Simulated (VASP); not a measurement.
# YPt3: cell size against the level of theory, part 2 of 3

Which functional gives the lattice of YPt3 as experiment finds it, and is a dearer one worth its cost? LASPH is on for some levels and off for others; the table marks which. The start is a cell from a database of measured crystal structures.

VASP 6.6.1, plane waves and PAW; the level of theory is named at each step.

Still holding for the runs below: This run has no spin polarisation. Its electron count is odd, so without a moment it is a metal by construction. The k-mesh is coarse for a metal.

So far. Step 2 (Relaxation with PBEsol): It ends with forces that vanish by symmetry and a pressure of 0.00 GPa. The volume lies -0.6 % from that of the database's start, which holds the thermal and zero-point expansion of its experiment. The conventional cell has a = 4.061 Å.

## (3) Relaxation with LDA

This step: LDA; plane waves and PAW (Y_sv, Pt) (VASP 6.6.1).

LDA, the lowest rung, knows the local density alone.

The input, INCAR:

```
SYSTEM = YPt3
PREC = Accurate
ENCUT = 520
EDIFF = 1E-06
NELM = 100
ISMEAR = -1
SIGMA = 0.05
LREAL = .FALSE.
ALGO = Normal
GGA = CA
NBANDS = 26
LORBIT = 11
LWAVE = .FALSE.
LCHARG = .FALSE.
KPAR = 2
IBRION = 2
NSW = 60
ISIF = 3
EDIFFG = -0.01
```

The input, POSCAR:

```
YPt3
1.0
    4.0690000000      0.0000000000      0.0000000000
    0.0000000000      4.0690000000      0.0000000000
    0.0000000000      0.0000000000      4.0690000000
Y Pt
1 3
Direct
    0.0000000000      0.0000000000      0.0000000000
    0.0000000000      0.5000000000      0.5000000000
    0.5000000000      0.0000000000      0.5000000000
    0.5000000000      0.5000000000      0.0000000000
```

The input, KPOINTS:

```
Automatic mesh
0
Gamma
7 7 7
0 0 0
```

The projector-augmented-wave data sets are Y_sv and Pt (PBE family, release 64).

The run is started by

```console
mpirun -np 2 vasp_std
```

What it wrote:

```text
[banner, memory and clock lines left out]
running    2 mpi-ranks, on    1 nodes
 distrk:  each k-point on    1 cores,    2 groups
 distr:  one band on    1 cores,    1 groups

 POSCAR found type information on POSCAR Y Pt
 POSCAR found :  2 types and       4 ions
 [... a notice as in an earlier step ...]

 LDA part: xc-table for (Slater(with rela. corr.)+CA(PZ))
 , standard interpolation
 POSCAR, INCAR and KPOINTS ok, starting setup
 FFT: planning ... GRIDC
 FFT: planning ... GRID_SOFT
 FFT: planning ... GRID
 WAVECAR not read
 entering main loop
       N       E                     dE             d eps       ncg     rms          rms(c)
DAV:   1     0.235528392557E+03    0.23553E+03   -0.21130E+04  1040   0.153E+03
DAV:   2    -0.256732662096E+02   -0.26120E+03   -0.25436E+03  1218   0.341E+02
DAV:   3    -0.356612755431E+02   -0.99880E+01   -0.98450E+01  1394   0.556E+01
DAV:   4    -0.358601375311E+02   -0.19886E+00   -0.19859E+00  1308   0.722E+00
DAV:   5    -0.358650823379E+02   -0.49448E-02   -0.49439E-02  1336   0.977E-01    0.550E+01
DAV:   6    -0.339624708110E+02    0.19026E+01   -0.94832E+00  1206   0.172E+01    0.214E+01
DAV:   7    -0.337313758143E+02    0.23109E+00   -0.13887E+00  1102   0.628E+00    0.150E+01
DAV:   8    -0.336585327588E+02    0.72843E-01   -0.50330E-01  1222   0.428E+00    0.194E+00
DAV:   9    -0.336541184065E+02    0.44144E-02   -0.39477E-02  1174   0.128E+00    0.475E-01
DAV:  10    -0.336522965296E+02    0.18219E-02   -0.83692E-03  1178   0.487E-01    0.205E-01
DAV:  11    -0.336523191346E+02   -0.22605E-04   -0.74016E-04  1104   0.155E-01    0.161E-01
DAV:  12    -0.336522724452E+02    0.46689E-04   -0.21693E-04  1118   0.866E-02    0.196E-02
DAV:  13    -0.336522734227E+02   -0.97748E-06   -0.14765E-05  1214   0.220E-02    0.429E-02
DAV:  14    -0.336522729871E+02    0.43559E-06   -0.14312E-06   826   0.773E-03
   1 F= -.33652273E+02 E0= -.33635509E+02  d E =-.336523E+02
 curvature:   0.00 expect dE= 0.000E+00 dE for cont linesearch  0.000E+00
 trial: gam= 0.00000 g(F)=  0.000E+00 g(S)=  0.126E+00 ort = 0.000E+00 (trialstep = 0.100E+01)
 search vector abs. value=  0.126E+00
 bond charge predicted
       N       E                     dE             d eps       ncg     rms          rms(c)
DAV:   1    -0.354902523923E+02   -0.18380E+01   -0.37438E+01  1040   0.439E+01    0.168E+01
DAV:   2    -0.337689452862E+02    0.17213E+01   -0.83212E+00  1144   0.180E+01    0.423E+00
DAV:   3    -0.335920934729E+02    0.17685E+00   -0.41260E-01  1342   0.386E+00    0.148E+00
DAV:   4    -0.335625892223E+02    0.29504E-01   -0.25545E-01  1514   0.241E+00    0.186E+00
DAV:   5    -0.335671226988E+02   -0.45335E-02   -0.11889E-02  1160   0.520E-01    0.145E+00
DAV:   6    -0.335772112378E+02   -0.10089E-01   -0.14510E-02  1552   0.404E-01    0.167E-01
DAV:   7    -0.335775723199E+02   -0.36108E-03   -0.46413E-04  1384   0.970E-02    0.148E-01
DAV:   8    -0.335782073498E+02   -0.63503E-03   -0.10971E-03  1556   0.128E-01    0.316E-02
DAV:   9    -0.335782094850E+02   -0.21352E-05   -0.29912E-05  1144   0.269E-02    0.126E-02
DAV:  10    -0.335782096104E+02   -0.12537E-06   -0.18317E-06   934   0.751E-03
   2 F= -.33578210E+02 E0= -.33563198E+02  d E =0.740634E-01
 trial-energy change:    0.074063  1 .order    0.080563   -0.125730    0.286855
 step:   0.3255(harm=  0.3047)  dis= 0.00000  next Energy=   -33.672959 (dE=-0.207E-01)
 bond charge predicted
       N       E                     dE             d eps       ncg     rms          rms(c)
DAV:   1    -0.345733765863E+02   -0.99517E+00   -0.17061E+01  1040   0.296E+01    0.106E+01
DAV:   2    -0.338334175309E+02    0.73996E+00   -0.62911E+00  1218   0.133E+01    0.540E+00
DAV:   3    -0.336874543670E+02    0.14596E+00   -0.44301E-01  1240   0.379E+00    0.202E+00
DAV:   4    -0.336645690338E+02    0.22885E-01   -0.21974E-01  1484   0.208E+00    0.175E+00
DAV:   5    -0.336707979006E+02   -0.62289E-02   -0.13444E-02  1154   0.741E-01    0.972E-01
DAV:   6    -0.336734234423E+02   -0.26255E-02   -0.14715E-02  1626   0.484E-01    0.371E-01
DAV:   7    -0.336732324452E+02    0.19100E-03   -0.74870E-04  1126   0.169E-01    0.191E-01
DAV:   8    -0.336733990852E+02   -0.16664E-03   -0.18277E-04  1348   0.749E-02    0.911E-02
DAV:   9    -0.336733978052E+02    0.12800E-05   -0.26663E-05  1248   0.289E-02    0.927E-03
DAV:  10    -0.336733978476E+02   -0.42435E-07   -0.10758E-06   760   0.609E-03
   3 F= -.33673398E+02 E0= -.33657145E+02  d E =-.211249E-01
 curvature:  -0.15 expect dE=-0.427E-05 dE for cont linesearch -0.427E-05
 trial: gam=-0.01472 g(F)=  0.115E-64 g(S)=  0.281E-04 ort = 0.188E-02 (trialstep = 0.865E+00)
 search vector abs. value=  0.637E-08
 reached required accuracy - stopping structural energy minimisation
```

Elapsed: 37 s, on 2 MPI ranks of AMD EPYC 7R43, shared host; peak memory 0.3 GiB; 72 s of CPU time.

From OUTCAR (step 3):

```text
The static configuration has the point symmetry O_h .

 Found     20 irreducible k-points:

   NELECT =      41.0000    total number of electrons

 E-fermi :   8.7456

 k-point     1 :       0.0000    0.0000    0.0000
  band No.  band energies     occupation
    ...
     13       6.0686      2.00000
     14       6.0686      2.00000
     15       7.7782      2.00000
     16       7.7782      2.00000
     17       8.7000      1.42656
     18       9.1852      0.00030
     19       9.1852      0.00030
     20       9.1852      0.00030
     21      11.6947      0.00000
     22      11.6947      0.00000
    ...

 k-point     2 :       0.1429    0.0000    0.0000
  band No.  band energies     occupation
    ...
     15       7.5910      2.00000
     16       7.7907      2.00000
     17       8.4631      1.99299
     18       8.4631      1.99299
     19       8.4867      1.98879
     20       9.1858      0.00030
     21      10.1236      0.00000
     22      11.9704      0.00000
     23      11.9704      0.00000
     24      12.8459      0.00000
    ...

  Total       -0.0278553     -0.0278553     -0.0278553      0.0000000      0.0000000     -0.0000000
  in kB       -0.6772108     -0.6772108     -0.6772108      0.0000000      0.0000000     -0.0000000
  external PRESSURE =      -0.6772108 kB  Pullay stress =       0.0000000 kB

  energy-cutoff  :      520.00
  volume of cell :       65.90
      direct lattice vectors                 reciprocal lattice vectors
     4.039224068 -0.000000000  0.000000000     0.247572302  0.000000000  0.000000000
    -0.000000000  4.039224068 -0.000000000     0.000000000  0.247572302  0.000000000
    -0.000000000 -0.000000000  4.039224068    -0.000000000  0.000000000  0.247572302

 POSITION                                       TOTAL-FORCE (eV/Angst)
 -----------------------------------------------------------------------------------
      0.00000      0.00000      0.00000         0.000000      0.000000      0.000000
     -0.00000      2.01961      2.01961        -0.000000     -0.000000      0.000000
      2.01961     -0.00000      2.01961         0.000000     -0.000000      0.000000
      2.01961      2.01961      0.00000         0.000000      0.000000      0.000000
 -----------------------------------------------------------------------------------
    total drift:                                0.000000      0.000000     -0.000000

  FREE ENERGIE OF THE ION-ELECTRON SYSTEM (eV)
  ---------------------------------------------------
  free  energy   TOTEN  =       -33.6733978476 eV

  energy  without entropy=      -33.6408923283  energy(sigma->0) =      -33.65714509

 total charge
# of ion       s       p       d       f       tot
--------------------------------------------------
    1        2.275   6.568   1.278   0.123  10.243
    2        0.693   0.531   8.116   0.000   9.339
    3        0.693   0.531   8.116   0.000   9.339
    4        0.693   0.531   8.116   0.000   9.339
--------------------------------------------------
tot          4.353   8.160  25.624   0.123  38.261

[... 8 parts as in an earlier step ...]

[... 5 further parts left out ...]
```

CONTCAR:

```
YPt3
   1.00000000000000
     4.0392240675968498   -0.0000000000000000    0.0000000000000000
    -0.0000000000000000    4.0392240675968498   -0.0000000000000000
    -0.0000000000000000   -0.0000000000000000    4.0392240675968498
  Y               Pt
     1     3
Direct
     0.0000000000000000    0.0000000000000000    0.0000000000000000
     0.0000000000000000    0.5000000000000000    0.5000000000000000
     0.5000000000000000    0.0000000000000000    0.5000000000000000
     0.5000000000000000    0.5000000000000000    0.0000000000000000
```

The PAW data sets were made with PBE, though LDA sets exist; this is a small mismatch.

Step by step:

```tsv
step	energy less that of the first step (eV)	largest force (eV/Å)	pressure (GPa)	volume (Å³)
1	0.0000	0.0000	-4.43	67.37
2	0.0741	0.0000	10.83	62.93
3	-0.0211	0.0000	-0.07	65.90
```

```tsv
conventional cell, symmetrised	before	after	change
a (Å)	4.069	4.039	-0.7 %
b (Å)	4.069	4.039	-0.7 %
c (Å)	4.069	4.039	-0.7 %
volume (Å³/atom)	16.84	16.48	-2.2 %
```

The relaxed structure:

```
Y Pt
1.0
     4.03922    0.00000    0.00000
     0.00000    4.03922    0.00000
     0.00000    0.00000    4.03922
Y Pt
1 3
Direct
  0.00000 0.00000 0.00000
  0.00000 0.50000 0.50000
  0.50000 0.00000 0.50000
  0.50000 0.50000 0.00000
```

This step gave:

```yaml
free_energy_toten: -33.67 eV
energy_at_zero_smearing: -33.66 eV
fermi_energy: 8.746 eV
pressure: -0.06772 GPa
scf_cycles_over_all_ionic_steps: 34
```

It ends at 16.48 Å³/atom, -2.2 % from the start, with -0.07 GPa left. The conventional cell has a = 4.039 Å.

## (4) Relaxation with PBE

This step: PBE; plane waves and PAW (Y_sv, Pt) (VASP 6.6.1).

PBE, the usual starting point, adds the gradient of the density.

INCAR, as its differences from that of step 3:

```diff
@@ -9,3 +9,3 @@
 ALGO = Normal
-GGA = CA
+GGA = PE
 NBANDS = 26
```

POSCAR is that of step 3.

KPOINTS is that of step 3.

The run is started by

```console
mpirun -np 2 vasp_std
```

What it wrote:

```text
[banner, memory and clock lines left out]
running    2 mpi-ranks, on    1 nodes
[...]
LDA part: xc-table for (Slater+PW92), standard interpolation
 POSCAR, INCAR and KPOINTS ok, starting setup
[...]
entering main loop
       N       E                     dE             d eps       ncg     rms          rms(c)
DAV:   1     0.240618984635E+03    0.24062E+03   -0.21184E+04  1040   0.153E+03
DAV:   2    -0.200379347486E+02   -0.26066E+03   -0.25382E+03  1212   0.341E+02
DAV:   3    -0.299381398527E+02   -0.99002E+01   -0.97608E+01  1394   0.556E+01
DAV:   4    -0.301379608204E+02   -0.19982E+00   -0.19952E+00  1324   0.724E+00
[...]
DAV:  11    -0.286142006863E+02   -0.19906E-04   -0.51328E-04  1162   0.130E-01    0.159E-01
DAV:  12    -0.286141774655E+02    0.23221E-04   -0.11216E-04  1120   0.649E-02    0.392E-02
DAV:  13    -0.286141774393E+02    0.26253E-07   -0.61305E-06  1062   0.168E-02
   1 F= -.28614177E+02 E0= -.28597157E+02  d E =-.286142E+02
[... from here on, the cycles between the ionic steps are left out ...]
   2 F= -.28510412E+02 E0= -.28491885E+02  d E =0.103766E+00
   3 F= -.28670000E+02 E0= -.28652180E+02  d E =-.558225E-01
   4 F= -.28670019E+02 E0= -.28652211E+02  d E =-.558419E-01
[...]
reached required accuracy - stopping structural energy minimisation
```

The job ended after 49 s (2 MPI ranks; peak memory 0.34 GiB).

From OUTCAR (step 4):

```text
  Total       -0.0043398     -0.0043398     -0.0043398      0.0000000      0.0000000     -0.0000000
  in kB       -0.0993464     -0.0993464     -0.0993464      0.0000000      0.0000000     -0.0000000
  external PRESSURE =      -0.0993464 kB  Pullay stress =       0.0000000 kB

 POSITION                                       TOTAL-FORCE (eV/Angst)
 -----------------------------------------------------------------------------------
      0.00000      0.00000      0.00000        -0.000000      0.000000      0.000000
     -0.00000      2.06053      2.06053         0.000000     -0.000000      0.000000
      2.06053     -0.00000      2.06053        -0.000000     -0.000000      0.000000
      2.06053      2.06053      0.00000        -0.000000      0.000000      0.000000
 -----------------------------------------------------------------------------------
    total drift:                                0.000000      0.000000     -0.000000

  FREE ENERGIE OF THE ION-ELECTRON SYSTEM (eV)
  ---------------------------------------------------
  free  energy   TOTEN  =       -28.6700193511 eV

  energy  without entropy=      -28.6344027824  energy(sigma->0) =      -28.65221107

[... 2 parts as in an earlier step ...]

[... 2 further parts left out ...]
[key lines of the parts left out:]
E-fermi :   8.2122
```

Relaxation path:

```tsv
step	energy less that of the first step (eV)	largest force (eV/Å)	pressure (GPa)	volume (Å³)
1	0.0000	0.0000	7.11	67.37
2	0.1038	0.0000	-9.66	74.92
3	-0.0558	0.0000	-0.13	70.04
4	-0.0558	0.0000	-0.01	69.99
```

```tsv
conventional cell, symmetrised	before	after	change
a (Å)	4.069	4.121	+1.3 %
b (Å)	4.069	4.121	+1.3 %
c (Å)	4.069	4.121	+1.3 %
volume (Å³/atom)	16.84	17.50	+3.9 %
```

The relaxed structure:

```
Y Pt
1.0
     4.12106    0.00000    0.00000
     0.00000    4.12106    0.00000
     0.00000    0.00000    4.12106
Y Pt
1 3
Direct
  0.00000 0.00000 0.00000
  0.00000 0.50000 0.50000
  0.50000 0.00000 0.50000
  0.50000 0.50000 0.00000
```

It ends at 17.50 Å³/atom, +3.9 % from the start, with -0.01 GPa left. The conventional cell has a = 4.121 Å.

## (5) Relaxation with r2SCAN

This step: r2SCAN; plane waves and PAW (Y_sv, Pt) (VASP 6.6.1).

r2SCAN adds the kinetic-energy density, costs more than a GGA and is run with LASPH.

INCAR, as its differences from that of step 4:

```diff
@@ -9,3 +9,4 @@
 ALGO = Normal
-GGA = PE
+METAGGA = R2SCAN
+LASPH = .TRUE.
 NBANDS = 26
```

POSCAR is that of step 4.

KPOINTS is that of step 4.

The run is started by

```console
mpirun -np 2 vasp_std
```

What it wrote:

```text
[banner, memory and clock lines left out]
running    2 mpi-ranks, on    1 nodes
[...]
[... a notice as in an earlier step ...]

 LDA part: xc-table for (None), standard interpolation
 POSCAR, INCAR and KPOINTS ok, starting setup
[...]
entering main loop
       N       E                     dE             d eps       ncg     rms          rms(c)
DAV:   1     0.857937731622E+02    0.85794E+02   -0.21788E+04  1040   0.158E+03
DAV:   2    -0.182355903086E+03   -0.26815E+03   -0.26114E+03  1212   0.351E+02
DAV:   3    -0.193091326843E+03   -0.10735E+02   -0.10582E+02  1394   0.579E+01
DAV:   4    -0.193340855618E+03   -0.24953E+00   -0.24901E+00  1332   0.806E+00
[...]
DAV:  13    -0.179025550142E+03    0.46674E-05   -0.21193E-05  1322   0.253E-02    0.823E-03
DAV:  14    -0.179025548296E+03    0.18463E-05   -0.43020E-06  1216   0.115E-02    0.420E-03
DAV:  15    -0.179025548265E+03    0.31185E-07   -0.67265E-07   586   0.462E-03
   1 F= -.17902555E+03 E0= -.17900959E+03  d E =-.179026E+03
[...]
DAV:  14    -0.178974352020E+03   -0.10977E-05   -0.94803E-06  1260   0.192E-02    0.496E-03
DAV:  15    -0.178974352080E+03   -0.60199E-07   -0.31610E-07   544   0.363E-03
   2 F= -.17897435E+03 E0= -.17895721E+03  d E =0.511962E-01
 trial-energy change:    0.051196  1 .order    0.045718   -0.120728    0.212164
 step:   0.3405(harm=  0.3627)  dis= 0.00000  next Energy=  -179.045885 (dE=-0.203E-01)
[...]
N       E                     dE             d eps       ncg     rms          rms(c)
DAV:   1    -0.179857077210E+03   -0.88273E+00   -0.15183E+01  1040   0.278E+01    0.991E+00
DAV:   2    -0.179146832213E+03    0.71024E+00   -0.45832E+00  1214   0.124E+01    0.416E+00
DAV:   3    -0.179062012415E+03    0.84820E-01   -0.30598E-01  1270   0.311E+00    0.106E+00
DAV:   4    -0.179041640569E+03    0.20372E-01   -0.13325E-01  1470   0.186E+00    0.123E+00
[...]
DAV:   9    -0.179045458914E+03    0.32488E-04   -0.64314E-04  1366   0.171E-01    0.473E-02
DAV:  10    -0.179045469069E+03   -0.10156E-04   -0.37372E-05  1296   0.314E-02    0.174E-02
DAV:  11    -0.179045469213E+03   -0.14321E-06   -0.57334E-06  1076   0.175E-02
   3 F= -.17904547E+03 E0= -.17902898E+03  d E =-.199209E-01
[...]
reached required accuracy - stopping structural energy minimisation
```

Elapsed: 3.5 min, on 2 MPI ranks; peak memory 0.34 GiB; 7 min of CPU time.

(Part 2 of 3 ends here.)

[Lines on the potential files, build, host, timing and source positions are cut from VASP's logs without a mark.]

[Logs are printed without paths, hosts, clocks, repeated set-up lines and the standing remarks that a program may print on its own settings, such as how far it seeks lower states.]

[Hosts, paths, dates, database ids (printed as entryN), source tags and the programs' standing remarks are cut or masked in the printed files.]

[A measured line is paired with the nearest computed mode of its activity, which favours agreement.]

[In band tables of VASP the shares of atoms and orbitals are scaled to a sum of 1 inside the atoms' spheres.]
